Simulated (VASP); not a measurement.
A run of VASP 6.6.1 is set up as follows.

Contents of INCAR:

```
  ALGO = Normal
  EDIFF = 1E-6
  ENCUT = 520
  GGA = PS
  ISIF = 2
  ISMEAR = 0
  LASPH = T
  LCHARG = F
  LREAL = F
  LWAVE = F
  NBANDS = 19
  NELM = 60
  PREC = Accurate
  SIGMA = 0.01
```

KPOINTS

```
k-points
0
Gamma
  5 5 5
```

The input POSCAR:

```
Li3ClO
1.0
    3.9083370000      0.0000000000      0.0000000000
    0.0000000000      3.9083370000      0.0000000000
    0.0000000000      0.0000000000      3.9083370000
Li Cl O
3 1 1
Direct
    0.0000000000      0.5000000000      0.5000000000
    0.5000000000      0.0000000000      0.5000000000
    0.5000000000      0.5000000000      0.0000000000
    0.0000000000      0.0000000000      0.0000000000
    0.5000000000      0.5000000000      0.5000000000
```

Potentials or basis: VASP PAW PBE potentials, release 64 (Li_sv, Cl, O).

Launch:

```console
$ cat potpaw_PBE.64/Li_sv/POTCAR potpaw_PBE.64/Cl/POTCAR potpaw_PBE.64/O/POTCAR > POTCAR
$ mpirun -np 1 vasp_std > vasp.out
```

Task: What does it give for the band gap on the k mesh?

Result: 4.67 eV, indirect (least direct gap 5.00 eV).

 A k mesh can miss the band edges.

Time and hardware: the PBEsol single point behind this (5 atoms in its input) took 13 s (wall time) on one MPI rank of AMD EPYC 7R43 (Zen 3). The host was shared with other jobs.
